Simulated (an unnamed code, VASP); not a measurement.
**Co3O4 in two plane-wave programs**

Wanted: the spread between two codes on one cell, functional and k mesh.

Program: the unnamed code. Level of theory: plane waves, with VASP 6.6.1 beside it; single point at PBE, DFT+U. Results are calculated unless marked as measured.

The database entry behind the starting cell differs from later determinations by our own check (0.1 to 0.3 % short, probably kX units), so it need not match the best structure at ambient conditions.

### Step 1. Set-up

It takes space group Fd-3m (No. 227, cubic). Conventional cell: a = 8.065 Å, b = 8.065 Å, c = 8.065 Å, α = 90.00°, β = 90.00°, γ = 90.00°. Nearest to Co lie 6 O at 1.92 Å. Nearest to Co lie 4 O at 1.93 Å. Nearest to O lie 4 Co at 1.92 to 1.93 Å. Farther neighbours and most contacts between anions are not listed.

As a file:

```cif
data_structure
_symmetry_space_group_name_H-M 'P 1'
_symmetry_Int_Tables_number 1
_cell_length_a 5.7028
_cell_length_b 5.7028
_cell_length_c 5.7028
_cell_angle_alpha 60.000
_cell_angle_beta 60.000
_cell_angle_gamma 60.000
_cell_volume 131.15
loop_
_atom_site_label
_atom_site_type_symbol
_atom_site_fract_x
_atom_site_fract_y
_atom_site_fract_z
_atom_site_occupancy
Co1 Co 0.62500 0.62500 0.62500 1
Co2 Co 0.12500 0.62500 0.62500 1
Co3 Co 0.62500 0.62500 0.12500 1
Co4 Co 0.62500 0.12500 0.62500 1
Co5 Co 0.00000 0.00000 0.00000 1
Co6 Co 0.25000 0.25000 0.25000 1
O7 O 0.38800 0.38800 0.38800 1
O8 O 0.41400 0.86200 0.86200 1
O9 O 0.38800 0.38800 0.83600 1
O10 O 0.86200 0.41400 0.86200 1
O11 O 0.83600 0.38800 0.38800 1
O12 O 0.86200 0.86200 0.86200 1
O13 O 0.38800 0.83600 0.38800 1
O14 O 0.86200 0.86200 0.41400 1
```

### Step 2. The unnamed code: single point, PBE, DFT+U

The unnamed code runs on its default PAW (the set named soft_2) files.

With cell and atoms fixed, the geometry can't cause a difference; cores, projectors, grids and the points listed under the comparison can.

input.yaml

```yaml
crystal:
  lattice:
    - [0.0, 4.0325, 4.0325]
    - [4.0325, 0.0, 4.0325]
    - [4.0325, 4.0325, 0.0]
  atoms:
    - { symbol: Co, position: [0.625, 0.625, 0.625], spin: 3.0 }
    - { symbol: Co, position: [0.125, 0.625, 0.625], spin: 3.0 }
    - { symbol: Co, position: [0.625, 0.625, 0.125], spin: 3.0 }
    - { symbol: Co, position: [0.625, 0.125, 0.625], spin: -3.0 }
    - { symbol: Co, position: [0.0, 0.0, 0.0], spin: 3.0 }
    - { symbol: Co, position: [0.25, 0.25, 0.25], spin: 3.0 }
    - { symbol: O, position: [0.388, 0.388, 0.388] }
    - { symbol: O, position: [0.414, 0.862, 0.862] }
    - { symbol: O, position: [0.388, 0.388, 0.836] }
    - { symbol: O, position: [0.862, 0.414, 0.862] }
    - { symbol: O, position: [0.836, 0.388, 0.388] }
    - { symbol: O, position: [0.862, 0.862, 0.862] }
    - { symbol: O, position: [0.388, 0.836, 0.388] }
    - { symbol: O, position: [0.862, 0.862, 0.414] }
hamiltonian:
  xc: pbe
  pseudopotentials: { kind: paw }
  hubbard: { sites: [{ species: Co, l: d, u_eff: 3.5 }] }
magnetization:
  spin_polarized: true
kpoints:
  mp_grid: { grid: [8, 8, 8] }
scf:
  occupations: { method: fermi_dirac, width: 0.1 }
  n_extra_bands: 18
output:
  forces: true
  stress: true
  eigenvalues: true
```

Started as:

```bash
dft run input.yaml --threads 4 --pin off --max-ram 9216MiB --backend cpu --events-out ev --progress --plain --runs-dir out
```

Numbers of over 12 decimals in the logs are rounded to 6 here.

What it wrote:

```text
Warning: the band count 93 (scf.n_extra_bands) hosts the net moment |M| = 12.0000 μB (N_el = 150) but caps the reachable moment at 2·n_bands − N_el = 36.0000 μB, below the 101 bands that the automatic rule leaves for it — a moment growing past the seed, or the majority channel's smearing tail, pins there with fewer empty majority states than that count leaves; raise or omit scf.n_extra_bands unless the cap is intended
Co: projections on atomic orbitals take those of the free atom [Ne] 3s2 3p6 3d7 4s2, of charge +0.00 (hamiltonian.pseudopotentials.projection_atoms); the dataset's partial waves leave at most 1.4e-6 of an orbital's norm unspanned inside its sphere
O: projections on atomic orbitals take those of the free atom [He] 2s2 2p4, of charge +0.00 (hamiltonian.pseudopotentials.projection_atoms); the dataset's partial waves leave at most 1.9e-8 of an orbital's norm unspanned inside its sphere
scf.n_extra_bands = 18 over 75 filled bands (N_el = 150.0): the run solves 93 bands
Engine: dft, x86_64-unknown-linux-gnu
Pseudopotentials: kind: paw
Pseudopotential: Co, paw, valence charge 17, recommended cutoff 420 eV (normal), Co.paw
Pseudopotential: O, paw, valence charge 6, recommended cutoff 420 eV (normal), O.paw
Functional definition: PBE
  parameter kappa = 0.804
  parameter beta = 0.066725
  exchange = pbe_x(kappa = kappa, mu = beta*pi^2/3)
  correlation = pbe_c(beta = beta)
Crystal: 14 atoms, lattice volume = 131.145 Å³
Basis set: ecut = 420 eV, 2637 PW (Γ), exchange–correlation on 80×80×80 points (8 copies of the dense FFT grid, shifted against one another)
Bands: 93, of which v1, the nominal top of the filled ones, is band 75 counted from 1 (74 counted from 0)
Symmetry: 12 space group operations
Space group: R-3m (ITA 166), of the structure as read, at distance tolerance 5.1e-5 Å
Magnetic group: BNS 166.97 (UNI 1327), of the structure as read, at distance tolerance 5.1e-5 Å
k-points: 65 of 512
Non-local potential: Co, projectors of the file, l = 0: 3, l = 1: 2, l = 2: 3, l = 3: 1
Non-local potential: O, projectors of the file, l = 0: 2, l = 1: 2, l = 2: 1
PAW form: soft (Blöchl's): semilocal exchange-correlation on the pseudo side does not see the compensation charge
PAW one-centre angular grid: Co, 590 points (default); XC on 64 Gauss nodes
PAW one-centre angular grid: O, 110 points (default); XC on 64 Gauss nodes
Initial density: superposition of atomic densities (chi_scale 0.1, normalization cell, long waves kept (reshape's long-wave potential 0.03 eV rms))
Starting moments: Σ|m| = 18 μB on 6 of 14 sites
Initial wavefunctions: pseudopotential atomic-orbital guess
Functional: x = pbe(κ = 0.804, μ = 0.219515), c = pbe(β = 0.066725)
SCF iter   1: F=—  HF=-35282.056830 eV  |F-HF|=—  |Δ(HF+E_count)|=         —  Δρ=2.81e-1 (↑1.25e-1 ↓2.81e-1)  dr2=1.24e2  dr2_m=2.06e1  M=5.694 μB ∫|m|=9.158 μB  β_m=0.30  ethr=3.10e-3  ⟨swp⟩=6.1  Hψ=39555  notcnv=0  defer=83
preconditioner: auto → Kerker (q_TF=auto, 2.790 Å⁻¹)  [metal: Δε(μ)=0.002 eV  Ē_g=10.730 eV  σ=0.100 eV  W_gap=0.01  n_scr=58 (ndim 8)  ℏωp=32.7 eV  f_vac=0.000  D(μ)=13.11/eV (n_scr^D=168)]
spin=Collinear: Kerker preconditioning applied to the charge; magnetization (m = ρ↑ − ρ↓) channel mixes plain (no charge-response kernel on spin).
SCF iter   2: F=—  HF=-35273.902752 eV  |F-HF|=—  |Δ(HF+E_count)|=    8.15e0  Δρ=1.88e-1 (↑5.76e-2 ↓1.88e-1)  dr2=5.13e1  dr2_m=1.00e1  M=13.087 μB ∫|m|=17.557 μB  β_m=0.30  ethr=3.10e-3  ⟨swp⟩=3.0  Hψ=28333  notcnv=0  defer=397
SCF iter   3: F=—  HF=-35273.984534 eV  |F-HF|=—  |Δ(HF+E_count)|=   8.18e-2  Δρ=1.53e-1 (↑5.42e-2 ↓1.53e-1)  dr2=3.89e1  dr2_m=4.69e0  M=9.224 μB ∫|m|=14.122 μB  β_m=0.30  ethr=3.10e-3  ⟨swp⟩=2.9  Hψ=26306  notcnv=0  defer=371
SCF iter   4: F=—  HF=-35273.568863 eV  |F-HF|=—  |Δ(HF+E_count)|=   4.16e-1  Δρ=4.25e-2 (↑3.17e-2 ↓4.25e-2)  dr2=2.07e0  dr2_m=7.79e-1  M=9.644 μB ∫|m|=14.134 μB  β_m=0.30  ethr=3.10e-3  ⟨swp⟩=2.0  Hψ=17788  notcnv=0  defer=606
SCF iter   5: F=—  HF=-35274.601910 eV  |F-HF|=—  |Δ(HF+E_count)|=    1.03e0  Δρ=6.42e-2 (↑6.42e-2 ↓4.13e-2)  dr2=5.92e0  dr2_m=2.03e0  M=9.779 μB ∫|m|=13.308 μB  β_m=0.30  ethr=1.38e-3  ⟨swp⟩=2.3  Hψ=19469  notcnv=0  defer=616
SCF iter   6: F=—  HF=-35275.714621 eV  |F-HF|=—  |Δ(HF+E_count)|=    1.11e0  Δρ=8.31e-2 (↑2.85e-2 ↓8.31e-2)  dr2=8.68e0  dr2_m=2.41e0  M=8.458 μB ∫|m|=12.947 μB  β_m=0.30  ethr=1.38e-3  ⟨swp⟩=2.0  Hψ=18295  notcnv=0  defer=621
SCF iter   7: F=—  HF=-35276.176067 eV  |F-HF|=—  |Δ(HF+E_count)|=   4.61e-1  Δρ=5.16e-2 (↑4.23e-2 ↓5.16e-2)  dr2=8.53e-1  dr2_m=2.46e0  M=7.947 μB ∫|m|=11.914 μB  β_m=0.30  ethr=1.38e-3  ⟨swp⟩=2.2  Hψ=15620  notcnv=0  defer=635
SCF iter   8: F=—  HF=-35277.052323 eV  |F-HF|=—  |Δ(HF+E_count)|=   8.76e-1  Δρ=6.54e-2 (↑6.54e-2 ↓2.31e-2)  dr2=4.72e0  dr2_m=1.59e0  M=8.078 μB ∫|m|=11.622 μB  β_m=0.30  ethr=5.69e-4  ⟨swp⟩=2.2  Hψ=19092  notcnv=0  defer=653
SCF iter   9: F=—  HF=-35277.457991 eV  |F-HF|=—  |Δ(HF+E_count)|=   4.06e-1  Δρ=5.93e-2 (↑5.93e-2 ↓4.66e-2)  dr2=4.65e-1  dr2_m=3.30e0  M=7.324 μB ∫|m|=10.586 μB  β_m=0.30  ethr=5.69e-4  ⟨swp⟩=2.0  Hψ=17271  notcnv=0  defer=652
[...]
SCF iter  30: F=—  HF=-35281.721332 eV  |F-HF|=—  |Δ(HF+E_count)|=   1.32e-6  Δρ=3.56e-5 (↑3.56e-5 ↓3.31e-5)  dr2=3.27e-6  dr2_m=8.46e-8  M=6.000 μB ∫|m|=6.051 μB  β_m=0.71  ethr=8.76e-10  ⟨swp⟩=2.0  Hψ=84858  notcnv=0  defer=1871  recentre
SCF iter  31: F=—  HF=-35281.721332 eV  |F-HF|=—  |Δ(HF+E_count)|=   2.45e-7  Δρ=1.58e-5 (↑1.17e-5 ↓1.58e-5)  dr2=6.44e-7  dr2_m=1.15e-8  M=6.000 μB ∫|m|=6.050 μB  β_m=0.72  ethr=8.76e-10  ⟨swp⟩=2.0  Hψ=85424  notcnv=0  defer=1871
SCF iter  32: F=-35281.721332 eV  HF=-35281.721332 eV  |F-HF|=3.84e-8  |Δ(HF+E_count)|=   2.01e-8  Δρ=6.07e-6 (↑3.23e-6 ↓6.07e-6)  dr2=7.51e-8  dr2_m=7.48e-9  M=6.000 μB ∫|m|=6.050 μB  ethr=6.67e-11  ⟨swp⟩=9.9  Hψ=176968  notcnv=0
SCF 2 converged in 32 iterations: F = -35281.721332 eV  dr2 = 7.51e-8
an SCF from ferrimagnetic starting moments (3.00, 3.00, 3.00, -3.00, 3.00, 3.00, 0.00, 0.00, 0.00, 0.00, 0.00, 0.00, 0.00, 0.00 Bohr magnetons, atom by atom) closed no lower than the state that the run had reached (-0.00 meV in free energy), which stands
k-points: 90 of 512
Initial density: read from a saved state, or passed on in memory by an earlier SCF of this step, an earlier step, the calling program or the single point that the run made first
Starting moments: Σ|m| = 18 μB on 6 of 14 sites; this step starts from the density that it was given
iter 1 solved again at ethr=3.75e-11 eV; its pass at ethr=6.67e-7 eV (dr2=5.63e-8 eV) is discarded
SCF iter   1: F=—  HF=-35281.721332 eV  |F-HF|=—  |Δ(HF+E_count)|=         —  Δρ=4.66e-6 (↑4.15e-6 ↓4.66e-6)  dr2=4.32e-8  dr2_m=1.16e-8  M=6.000 μB ∫|m|=6.050 μB  ethr=3.75e-11  ⟨swp⟩=1.0  Hψ=156095  notcnv=0
preconditioner: auto → Resta (q_TF=auto, 2.790 Å⁻¹)  ε∞=9.8  [insulator: Δε(μ)=2.029 eV  Ē_g=11.065 eV  σ=0.100 eV  W_gap=1.00  n_scr=58 (ndim 8)  ℏωp=32.7 eV  f_vac=0.042  D(μ)=0.00/eV (n_scr^D=0)  ε∞_Penn≈9.8]
spin=Collinear: Resta preconditioning applied to the charge; magnetization (m = ρ↑ − ρ↓) channel mixes plain (no charge-response kernel on spin).
SCF iter   2: F=—  HF=-35281.735088 eV  |F-HF|=—  |Δ(HF+E_count)|=   1.38e-2  Δρ=1.11e-2 (↑1.11e-2 ↓1.05e-2)  dr2=4.88e-1  dr2_m=1.95e-3  M=6.000 μB ∫|m|=6.322 μB  ethr=6.67e-7  ⟨swp⟩=1.0  Hψ=69477  notcnv=0
SCF iter   3: F=—  HF=-35281.720999 eV  |F-HF|=—  |Δ(HF+E_count)|=   1.41e-2  Δρ=1.48e-3 (↑1.41e-3 ↓1.48e-3)  dr2=8.42e-3  dr2_m=4.33e-5  M=6.000 μB ∫|m|=6.064 μB  ethr=6.67e-7  ⟨swp⟩=1.0  Hψ=50038  notcnv=0
SCF iter   4: F=—  HF=-35281.721338 eV  |F-HF|=—  |Δ(HF+E_count)|=   3.39e-4  Δρ=1.06e-4 (↑1.05e-4 ↓1.06e-4)  dr2=4.80e-5  dr2_m=6.03e-8  M=6.000 μB ∫|m|=6.050 μB  ethr=6.67e-7  ⟨swp⟩=1.0  Hψ=36450  notcnv=0
an SCF along what the orbitals of the run's state read of its open shells (or to have them read: on a GPU, or by another smearing), with 6 of the crystal's symmetry operations given up (90 k-points in place of 65), reached no lower state that the run goes on to. This is no proof of a minimum
SCF converged after 32 iterations
Magnetization: 6.0000 μB (78.0000 up, 72.0000 down)
Absolute magnetization: 6.0580 μB (∫|ρ↑−ρ↓|, with the PAW one-centre terms)
Spin contamination: 0.0297 ħ² per cell (⟨S²⟩ above its minimum at these occupations)
Per-site moments (μB) at R_I (Å): [(0.068566, 0.790823), (0.068566, 0.790823), (0.068566, 0.790823), (0.068564, 0.790823), (2.382589, 0.795185), (2.382589, 0.795185), (0.031424, 0.790823), (0.031424, 0.790823), (0.031424, 0.790823), (0.031424, 0.790823), (0.031424, 0.790823), (0.031424, 0.790823), (0.031424, 0.790823), (0.031424, 0.790823)]
Free energy (F): -35281.721332 eV
Harris-Foulkes:  -35281.721332 eV  (|F-HF|=1.50e-8)
Internal energy: -35281.721285 eV  (E = F + TS)
E sigma→0 (E₀):  -35281.721308 eV
Entropy (-TS):   -0.000047 eV (-0.003 meV/atom)
Fermi energy:    12.553717 eV
--- Per-component energies (eV) ---
  E_band       = -2031.498613
  E_kinetic    = 4091.333621
  E_local      = -23100.585033  (includes V_loc(G=0)·N_el)
  E_nonlocal   = 3130.002425
  E_hartree    = 9535.260015
  E_xc         = -1532.460205
  E_vxc        = -1968.955386  (∫ρ·V_xc dr)
  E_hubbard    = 8.166331  (on-site DFT+U / exact-exchange correction)
  E_vhub       = -60.607960  (the Hubbard potential's part of the band-sum identity)
  E_paw        = -10347.814133  (= ΣΔE_a)
  E_vpaw       = -3193.206915  (= ΣTr[D̂ρ^β])
  E_aug_tail   = 0.018810  (compensation charges beyond the density's cutoff)
  E_ewald      = -17065.643116
  E_smearing   = -0.000047  (= −TS)
  E_closure    = 0.000000  (closes the sum)
  Σ components = -35281.721332   (vs F -35281.721332, Δ=0.00e0)
--- Forces (eV/Å), atoms counted from 1 ---
  atom   1  Co     0.00000000     0.00000000    -0.00000000
  atom   2  Co     0.00000000     0.00000000     0.00000000
  atom   3  Co     0.00000000     0.00000000     0.00000000
  atom   4  Co     0.00000000     0.00000000     0.00000000
  atom   5  Co     0.00000956    -0.00000956     0.00000956
  atom   6  Co    -0.00000956     0.00000956    -0.00000956
  atom   7  O      0.16011464     0.16010084     0.16011464
  atom   8  O     -0.16011464     0.16011464     0.16010084
  atom   9  O     -0.16010084    -0.16011464     0.16011464
  atom  10  O      0.16014970    -0.16014970     0.16014970
  atom  11  O      0.16011464    -0.16011464    -0.16010084
  atom  12  O     -0.16011464    -0.16010084    -0.16011464
  atom  13  O     -0.16014970     0.16014970    -0.16014970
  atom  14  O      0.16010084     0.16011464    -0.16011464
  max |Σ_I F_I| component: 5.55e-17 eV/Å
--- Stress (GPa, compression-positive) ---
        7.715031      -0.000092       0.000092
       -0.000092       7.715031      -0.000092
        0.000092      -0.000092       7.715031
  P = ⅓ Tr σ = 7.7150 GPa (77.150 kbar)
--- Band table (eV; the first three rows and the last of 130) ---
  k-point 0 ↑: bands = [... 71 lower, 10.3442, 10.5404, 10.5404, 10.5404, 11.2049, 11.2049, 11.2049, 14.5000, ... 14 higher]
  k-point 1 ↑: bands = [... 71 lower, 10.3652, 10.5267, 10.5267, 10.5642, 11.1996, 11.2258, 11.2258, 14.4378, ... 14 higher]
  k-point 2 ↑: bands = [... 71 lower, 10.4571, 10.5795, 10.5796, 10.6818, 11.1861, 11.2542, 11.2543, 14.2912, ... 14 higher]
  k-point 64 ↓: bands = [... 71 lower, 11.2918, 13.6224, 13.7213, 13.8977, 14.0037, 14.1162, 14.2809, 14.5518, ... 14 higher]
Occupation matrices written to <dir>
```

It took 14 min on 4 threads of Intel Xeon Platinum 8488C (Sapphire Rapids), shared host; peak memory 6.5 GiB; 54 min of CPU time.

The run ends at a pressure of 7.72 GPa, with forces up to 0.28 eV/Å.

(Part 1 of 2 ends here.)

[Lines on the potential files, build, host, timing and source positions are cut from VASP's logs without a mark.]

[Logs are printed without paths, hosts, clocks, repeated set-up lines and the standing remarks that a program may print on its own settings, such as how far it seeks lower states.]

[Hosts, paths, dates, database ids (printed as entryN), source tags and the programs' standing remarks are cut or masked in the printed files.]
